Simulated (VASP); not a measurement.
# ScB2 in VASP: further runs

Runs on ScB2. Level: r2SCAN. Tasks: single point.

Program: VASP 6.6.1. These are calculated values, not measurements. Logs are shortened: lines on timing, memory, paths and dates and some standing lists are left out, and cuts for length are marked.

## 1. The cell of the first run

The structure is hexagonal, space group P6mm (No. 183). Conventional cell: a = 3.150 Å, b = 3.150 Å, c = 3.520 Å, α = 90.00°, β = 90.00°, γ = 120.00°. Sc (site symmetry 6mm) has 12 B at 2.50 to 2.57 Å and 6 Sc at 3.15 Å within 3.3 Å. Within 2.4 Å of B (site symmetry 3m) lie 3 B at 1.82 Å.

## 2. Single point, r2SCAN

POSCAR

```
ScB2
1.0
    3.1500000000      0.0000000000      0.0000000000
   -1.5750000000      2.7279800000      0.0000000000
    0.0000000000      0.0000000000      3.5200000000
Sc B
1 2
Direct
    0.0000000000      0.0000000000     -0.0142045455
    0.3333333333      0.6666666667      0.5000000000
    0.6666666667      0.3333333333      0.5000000000
```

INCAR.step1

```
SYSTEM = ScB2
  PREC = Accurate
  ENCUT = 550
  ISMEAR = -1
  SIGMA = 0.1
  LREAL = .False.
  LASPH = .True.
  NELM = 120
  NBANDS = 16
  GGA = PE
  ALGO = Normal
  EDIFF = 1E-5
  LWAVE = .True.
  LCHARG = .False.
  GGA_COMPAT = .False.
```

INCAR.step2

```
SYSTEM = ScB2
  PREC = Accurate
  ENCUT = 550
  EDIFF = 1E-6
  ISMEAR = -1
  SIGMA = 0.1
  LREAL = .False.
  LASPH = .True.
  NELM = 120
  ALGO = Normal
  ISIF = 2
  LWAVE = .False.
  LCHARG = .False.
  METAGGA = R2SCAN
  LMIXTAU = .True.
  NBANDS = 16
  ISTART = 1
  GGA_COMPAT = .False.
```

KPOINTS

```
regular mesh
0
Gamma
  12 12 9
  0 0 0
```

Potentials or basis: VASP PAW PBE potentials, release 64 (Sc_sv, B).

Launch:

```
$ cat potpaw_PBE.64/Sc_sv/POTCAR potpaw_PBE.64/B/POTCAR > POTCAR
$ cp INCAR.step1 INCAR
$ mpirun -np 1 vasp_std > vasp.out
$ cp INCAR.step2 INCAR
$ mpirun -np 1 vasp_std > vasp.out
```

OUTCAR:

```text
SYSTEM = ScB2
   PREC = Accurate
   ENCUT = 550
   EDIFF = 1E-6
   ISMEAR = -1
   LREAL = .False.
   LASPH = .True.
   NELM = 120
   ISIF = 2
   METAGGA = R2SCAN
   ISTART = 1

 ion  position               nearest neighbor table
   1  0.000  0.000  0.986-   2 2.50   3 2.50   3 2.50   2 2.50   3 2.50   2 2.50   2 2.57   3 2.57
                             3 2.57   2 2.57   2 2.57   3 2.57
   2  0.333  0.667  0.500-   3 1.82   3 1.82   3 1.82   1 2.50   1 2.50   1 2.50   1 2.57   1 2.57
                             1 2.57
   3  0.667  0.333  0.500-   2 1.82   2 1.82   2 1.82   1 2.50   1 2.50   1 2.50   1 2.57   1 2.57
                             1 2.57

  LATTYP: Found a hexagonal cell.
 ALAT       =     3.1500000000
 C/A-ratio  =     1.1174603175

  Lattice vectors:

 A1 = (   3.1500000000,   0.0000000000,   0.0000000000)
 A2 = (  -1.5750000000,   2.7279800000,   0.0000000000)
 A3 = (   0.0000000000,   0.0000000000,   3.5200000000)

Analysis of symmetry for initial positions (statically):
=====================================================================
 Subroutine PRICEL returns:
 Original cell was already a primitive cell.

 Routine SETGRP: Setting up the symmetry group for a
 hexagonal supercell.

 Subroutine GETGRP returns: Found 12 space group operations
 (whereof 12 operations were pure point group operations)
 out of a pool of 24 trial point group operations.

The static configuration has the point symmetry C_6v.

Analysis of symmetry for dynamics (positions and initial velocities):
=====================================================================
 Subroutine PRICEL returns:
 Original cell was already a primitive cell.

 Routine SETGRP: Setting up the symmetry group for a
 hexagonal supercell.

 Subroutine GETGRP returns: Found 12 space group operations
 (whereof 12 operations were pure point group operations)
 out of a pool of 24 trial point group operations.

The dynamic configuration has the point symmetry C_6v.

 Subroutine INISYM returns: Found 12 space group operations
 (whereof 12 operations are pure point group operations),
 and found     1 'primitive' translations

----------------------------------------------------------------------------------------

                                     Primitive cell

  volume of cell :      30.2478

  direct lattice vectors                    reciprocal lattice vectors
     3.150000000  0.000000000  0.000000000     0.317460317  0.183285801  0.000000000
    -1.575000000  2.727980000  0.000000000     0.000000000  0.366571602  0.000000000
     0.000000000  0.000000000  3.520000000     0.000000000  0.000000000  0.284090909

  length of vectors
     3.150000000  3.149999981  3.520000000     0.366571600  0.366571602  0.284090909

  position of ions in fractional coordinates (direct lattice)
     0.000000000  0.000000000  0.985795454
     0.333333333  0.666666667  0.500000000
     0.666666667  0.333333333  0.500000000

  ion indices of the primitive-cell ions
   primitive index   ion index
                 1           1
                 2           2
                 3           3

----------------------------------------------------------------------------------------

 KPOINTS: regular mesh

Automatic generation of k-mesh.
 Grid dimensions read from file:
 generate k-points for:   12   12    9

 Generating k-lattice:

  Cartesian coordinates                     Fractional coordinates (reciprocal lattice)
     0.026455026  0.015273817  0.000000000     0.083333333 -0.000000000  0.000000000
     0.000000000  0.030547634  0.000000000     0.000000000  0.083333333  0.000000000
     0.000000000  0.000000000  0.031565657     0.000000000  0.000000000  0.111111111

  Length of vectors
     0.030547633  0.030547634  0.031565657

  Shift w.r.t. Gamma in fractional coordinates (k-lattice)
     0.000000000  0.000000000  0.000000000

 Subroutine IBZKPT returns following result:
 ===========================================

 Found     95 irreducible k-points:

 Following reciprocal coordinates:
            Coordinates               Weight
  0.000000  0.000000  0.000000      1.000000
  0.083333 -0.000000  0.000000      6.000000
  0.166667  0.000000  0.000000      6.000000
  0.250000 -0.000000  0.000000      6.000000
  0.333333  0.000000  0.000000      6.000000
  0.416667 -0.000000  0.000000      6.000000
[... 16 lines left out ...]
  0.250000 -0.000000  0.111111     12.000000
  0.333333  0.000000  0.111111     12.000000
 [... further k-points ...]
   k-points           NKPTS =     95   k-points in BZ     NKDIM =     95   number of bands    NBANDS=     16
   number of dos      NEDOS =    301   number of ions     NIONS =      3
   total plane-waves  NPLWV =  16128
   dimension x,y,z NGX =    24 NGY =   24 NGZ =   28
   dimension x,y,z NGXF=    48 NGYF=   48 NGZF=   56
   ions per type =               1   2
   NGX,Y,Z   is equivalent  to a cutoff of  12.67, 12.67, 13.22 a.u.
   NGXF,Y,Z  is equivalent  to a cutoff of  25.33, 25.33, 26.45 a.u.
 SYSTEM =  ScB2
   PREC   = accura    normal or accurate (medium, high low for compatibility)
   ISTART =      1    job   : 0-new  1-cont  2-samecut
   ICHARG =      0    charge: 1-file 2-atom 10-const
   ISPIN  =      1    spin polarized calculation?
   LNONCOLLINEAR =      F non collinear calculations
   LSORBIT =      F    spin-orbit coupling
   LASPH  =      T    aspherical Exc in radial PAW
   ENCUT  =  550.0 eV  40.42 Ry    6.36 a.u.   6.02  6.02  6.73*2*pi/ulx,y,z
   NELM   =    120;   NELMIN=  2; NELMDL=  0     # of ELM steps
   EDIFF  = 0.1E-05   stopping-criterion for ELM
   LREAL  =      F    real-space projection
   EDIFFG = 0.1E-04   stopping-criterion for IOM
   NSW    =      0    number of steps for IOM
   IBRION =     -1    ionic relax: 0-MD 1-quasi-New 2-CG
   NFREE  =      0    steps in history (QN), initial steepest desc. (CG)
   ISIF   =      2    stress and relaxation
   ISYM   =      2    0-nonsym 1-usesym 2-fastsym
   POTIM  = 0.5000    time-step for ionic-motion
   TEBEG  =    0.0;   TEEND  =   0.0 temperature during run
   PSTRESS=    0.0 pullay stress
   NELECT =      17.0000    total number of electrons
   NUPDOWN=      -1.0000    fix difference up-down
   EMIN   =  10.00;   EMAX   =-10.00  energy-range for DOS
   EFERMI =   0.00;   METHOD = LEGACY
   ISMEAR =    -1;   SIGMA  =   0.10  broadening in eV -4-tet -1-fermi 0-gaus
   EFERMI_NEDOS =   21; number of points for ismear=-14 and -15
   IALGO  =     38    algorithm
   IMIX   =      4    mixing-type and parameters
     AMIX     =   0.40;   BMIX     =  1.00
     AMIX_MAG =   1.60;   BMIX_MAG =  1.00
  volume/ion in A,a.u.               =      10.08        68.04
  Fermi-wavevector in a.u.,A,eV,Ry     =   1.351013  2.553045 24.833862  1.825237
  Thomas-Fermi vector in A             =   2.478470
   LORBIT       =      0    0 simple, 1 ext, 2 COOP (PROOUT), +10 PAW based schemes
   METAGGA = R2SCAN    functional components
   LHFCALC =     F    Hartree Fock is set to
   AEXX    =    0.0000 exact exchange contribution
   IVDW    =     0    specifies the selected vdW correction
   LEPSILON=     F    determine dielectric tensor
   LRPA    =     F    only Hartree local field effects (RPA)
 non-spin polarized calculation
  energy-cutoff  :      550.00
  volume of cell :       30.25
 maximum number of plane-waves:       909
   NGX = 13   NGY = 13   NGZ = 13

 number of electron      17.0000002 magnetization

 Free energy of the ion-electron system (eV)
  ---------------------------------------------------
  ext. energy  EPLUGINS =         0.00000000
  ---------------------------------------------------
  free energy    TOTEN  =       -28.74821684 eV

  energy without entropy =      -28.72305901  energy(sigma->0) =      -28.73563793

 E-fermi :   6.1443     XC(G=0): -12.6768

 val. band max:        6.1319279380   @ k =   0.1667   0.0000   0.0000
 cond. band min:       6.2061886175   @ k =   0.2500   0.0833   0.3333
 fundamental gap:      0.0742606795
 Fermi energy:         6.1443191637

 k-point     1 :       0.0000    0.0000    0.0000
  band No.  band energies     occupation
      1     -44.3374      2.00000
      2     -22.1014      2.00000
      3     -21.7895      2.00000
      4     -21.7895      2.00000
      5      -6.3771      2.00000
      6       4.2369      2.00000
[... 8 lines left out ...]
     15      12.8963      0.00000
     16      13.1301      0.00000

 k-point     2 :       0.0833   -0.0000    0.0000
  band No.  band energies     occupation
      1     -44.3328      2.00000
      2     -22.0950      2.00000
      3     -21.8253      2.00000
      4     -21.7972      2.00000
      5      -6.2431      2.00000
      6       4.2026      2.00000
[... 8 lines left out ...]
     15      13.6494      0.00000
     16      13.6767      0.00000

 k-point     3 :       0.1667    0.0000    0.0000
  band No.  band energies     occupation
      1     -44.3201      2.00000
      2     -22.0774      2.00000
      3     -21.9219      2.00000
      4     -21.8183      2.00000
      5      -5.8492      2.00000
      6       3.4759      2.00000
[... 8 lines left out ...]
     15      14.7047      0.00000
     16      15.0378      0.00000

 k-point     4 :       0.2500   -0.0000    0.0000
  band No.  band energies     occupation
      1     -44.3028      2.00000
      2     -22.0566      2.00000
      3     -22.0479      2.00000
      4     -21.8468      2.00000
      5      -5.2169      2.00000
      6       2.0567      2.00000
[... 8 lines left out ...]
     15      14.1741      0.00000
     16      16.0921      0.00000
[... 324 lines left out ...]
 k-point    22 :       0.1667    0.0000    0.1111
  band No.  band energies     occupation
      1     -44.3189      2.00000
      2     -22.0987      2.00000
      3     -21.9195      2.00000
      4     -21.8165      2.00000
      5      -5.7252      2.00000
      6       3.3954      2.00000
[... 8 lines left out ...]
     15      14.5277      0.00000
     16      15.3254      0.00000

 k-point    23 :       0.2500   -0.0000    0.1111
  band No.  band energies     occupation
      1     -44.3016      2.00000
      2     -22.0752      2.00000
      3     -22.0464      2.00000
      4     -21.8449      2.00000
      5      -5.1131      2.00000
      6       2.0679      2.00000
[... 8 lines left out ...]
     15      14.4092      0.00000
     16      16.4671      0.00000

 k-point    24 :       0.3333    0.0000    0.1111
  band No.  band energies     occupation
      1     -44.2842      2.00000
      2     -22.1747      2.00000
      3     -22.0474      2.00000
      4     -21.8731      2.00000
      5      -4.2972      2.00000
      6       0.6019      2.00000
[... 8 lines left out ...]
     15      14.1784      0.00000
     16      16.5109      0.00000

 [... further k-points ...]

------------------------ aborting loop because EDIFF is reached ----------------------------------------

  FORCE on cell =-STRESS in cart. coord.  units (eV):
  Direction    XX          YY          ZZ          XY          YZ          ZX
  --------------------------------------------------------------------------------------
  -------------------------------------------------------------------------------------
  Total       -0.0164571     -0.0164571      0.3656723      0.0000000      0.0000000     -0.0000000
  in kB       -0.8717039     -0.8717039     19.3690457      0.0000000      0.0000000     -0.0000000
  external PRESSURE =       5.8752126 kB  Pullay stress =       0.0000000 kB

 VOLUME and BASIS-vectors are now :
 -----------------------------------------------------------------------------
  energy-cutoff  :      550.00
  volume of cell :       30.25
      direct lattice vectors                 reciprocal lattice vectors
     3.150000000  0.000000000  0.000000000     0.317460317  0.183285801  0.000000000
    -1.575000000  2.727980000  0.000000000     0.000000000  0.366571602  0.000000000
     0.000000000  0.000000000  3.520000000     0.000000000  0.000000000  0.284090909

 POSITION                                       TOTAL-FORCE (eV/Angst)
 -----------------------------------------------------------------------------------
      0.00000      0.00000      3.47000         0.000000     -0.000000      0.498915
     -0.00000      1.81865      1.76000         0.000000      0.000000     -0.249458
      1.57500      0.90933      1.76000        -0.000000      0.000000     -0.249458
 -----------------------------------------------------------------------------------
    total drift:                               -0.000000     -0.000000      0.001589

  FREE ENERGIE OF THE ION-ELECTRON SYSTEM (eV)
  ---------------------------------------------------
  free  energy   TOTEN  =       -28.7482168414 eV

  energy  without entropy=      -28.7230590111  energy(sigma->0) =      -28.73563793
```

Wall time 3.3 min (1 thread of AMD EPYC 7R13, shared host); peak memory 0.16 GiB.

What came out:

```yaml
Free_energy: -28.7482 eV
Pressure: 0.6 GPa
Largest_force: 0.499 eV/Å
Band_gap_on_the_k_mesh: zero (an odd number of electrons rules out a gap without spin polarisation)
```

Forces on the atoms (eV/Å):
```
Sc   0.000  0.000  0.499
B    0.000  0.000 -0.249
B    0.000  0.000 -0.249
```

Levels at points of the mesh, in eV from the Fermi level:
| k point | band 6 | band 7 | band 8 | band 9 | band 10 | band 11 | band 12 | band 13 |
| --- | --- | --- | --- | --- | --- | --- | --- | --- |
| (0.00, 0.00, 0.00) | -1.91 | -1.03 | -1.03 | -0.31 | 4.21 | 4.21 | 5.08 | 5.08 |
| (0.50, 0.00, 0.00) | -8.14 | -2.17 | -2.12 | -0.43 | 3.53 | 3.69 | 5.20 | 5.46 |

Caveat: the PAW data sets were made with another functional, which shifts forces and pressure a little.

## 3. Single point, r2SCAN

Edit POSCAR of step 2 so:

```diff
@@ -8,3 +8,3 @@
 Direct
-    0.0000000000      0.0000000000     -0.0142045455
+    0.0000000000      0.0000000000     -0.0071022727
     0.3333333333      0.6666666667      0.5000000000
```

INCAR.step1

```
SYSTEM = ScB2
ALGO = Normal
EDIFF = 1E-5
ENCUT = 550
GGA = PE
GGA_COMPAT = .False.
ISMEAR = -1
LASPH = .True.
LCHARG = .False.
LREAL = .False.
LWAVE = .True.
NBANDS = 16
NELM = 120
PREC = Accurate
SIGMA = 0.1
```

INCAR.step2

```
SYSTEM = ScB2
ALGO = Normal
EDIFF = 1E-6
ENCUT = 550
GGA_COMPAT = .False.
ISIF = 2
ISMEAR = -1
ISTART = 1
LASPH = .True.
LCHARG = .False.
LMIXTAU = .True.
LREAL = .False.
LWAVE = .False.
METAGGA = R2SCAN
NBANDS = 16
NELM = 120
PREC = Accurate
SIGMA = 0.1
```

KPOINTS

```
k-points
0
Gamma
  12 12 9
  0 0 0
```

Potentials or basis: VASP PAW PBE potentials, release 64 (Sc_sv, B).

Launch:

```
$ cat potpaw_PBE.64/Sc_sv/POTCAR potpaw_PBE.64/B/POTCAR > POTCAR
$ cp INCAR.step1 INCAR
$ mpirun -np 1 vasp_std > vasp.out
$ cp INCAR.step2 INCAR
$ mpirun -np 1 vasp_std > vasp.out
```

It took 3.9 min on 1 thread of AMD EPYC 7R13, shared host; peak memory 0.16 GiB.

It converged, with:

- Free energy: -28.7576 eV
- Pressure: 0.4 GPa
- Largest force: 0.248 eV/Å
- Band gap on the k mesh: zero (an odd number of electrons rules out a gap without spin polarisation)

Forces in eV/Å, atoms in the order of the input:
```
Sc   0.000  0.000  0.248
B    0.000  0.000 -0.124
B    0.000  0.000 -0.124
```

Stress tensor (GPa, compression positive):
```
-0.23  0.00  0.00
 0.00 -0.23  0.00
 0.00  0.00  1.78
```

Levels at points of the mesh, in eV from the Fermi level:
```
           k point  band 6  band 7  band 8  band 9  band 10  band 11  band 12  band 13
(0.00, 0.00, 0.00)   -1.88   -1.02   -1.02   -0.34     4.23     4.23     5.07     5.07
(0.50, 0.00, 0.00)   -8.13   -2.16   -2.13   -0.42     3.52     3.68     5.20     5.46
```

Caveat: the PAW data sets were made with another functional, which shifts forces and pressure a little.

[end of part 1 of 2]
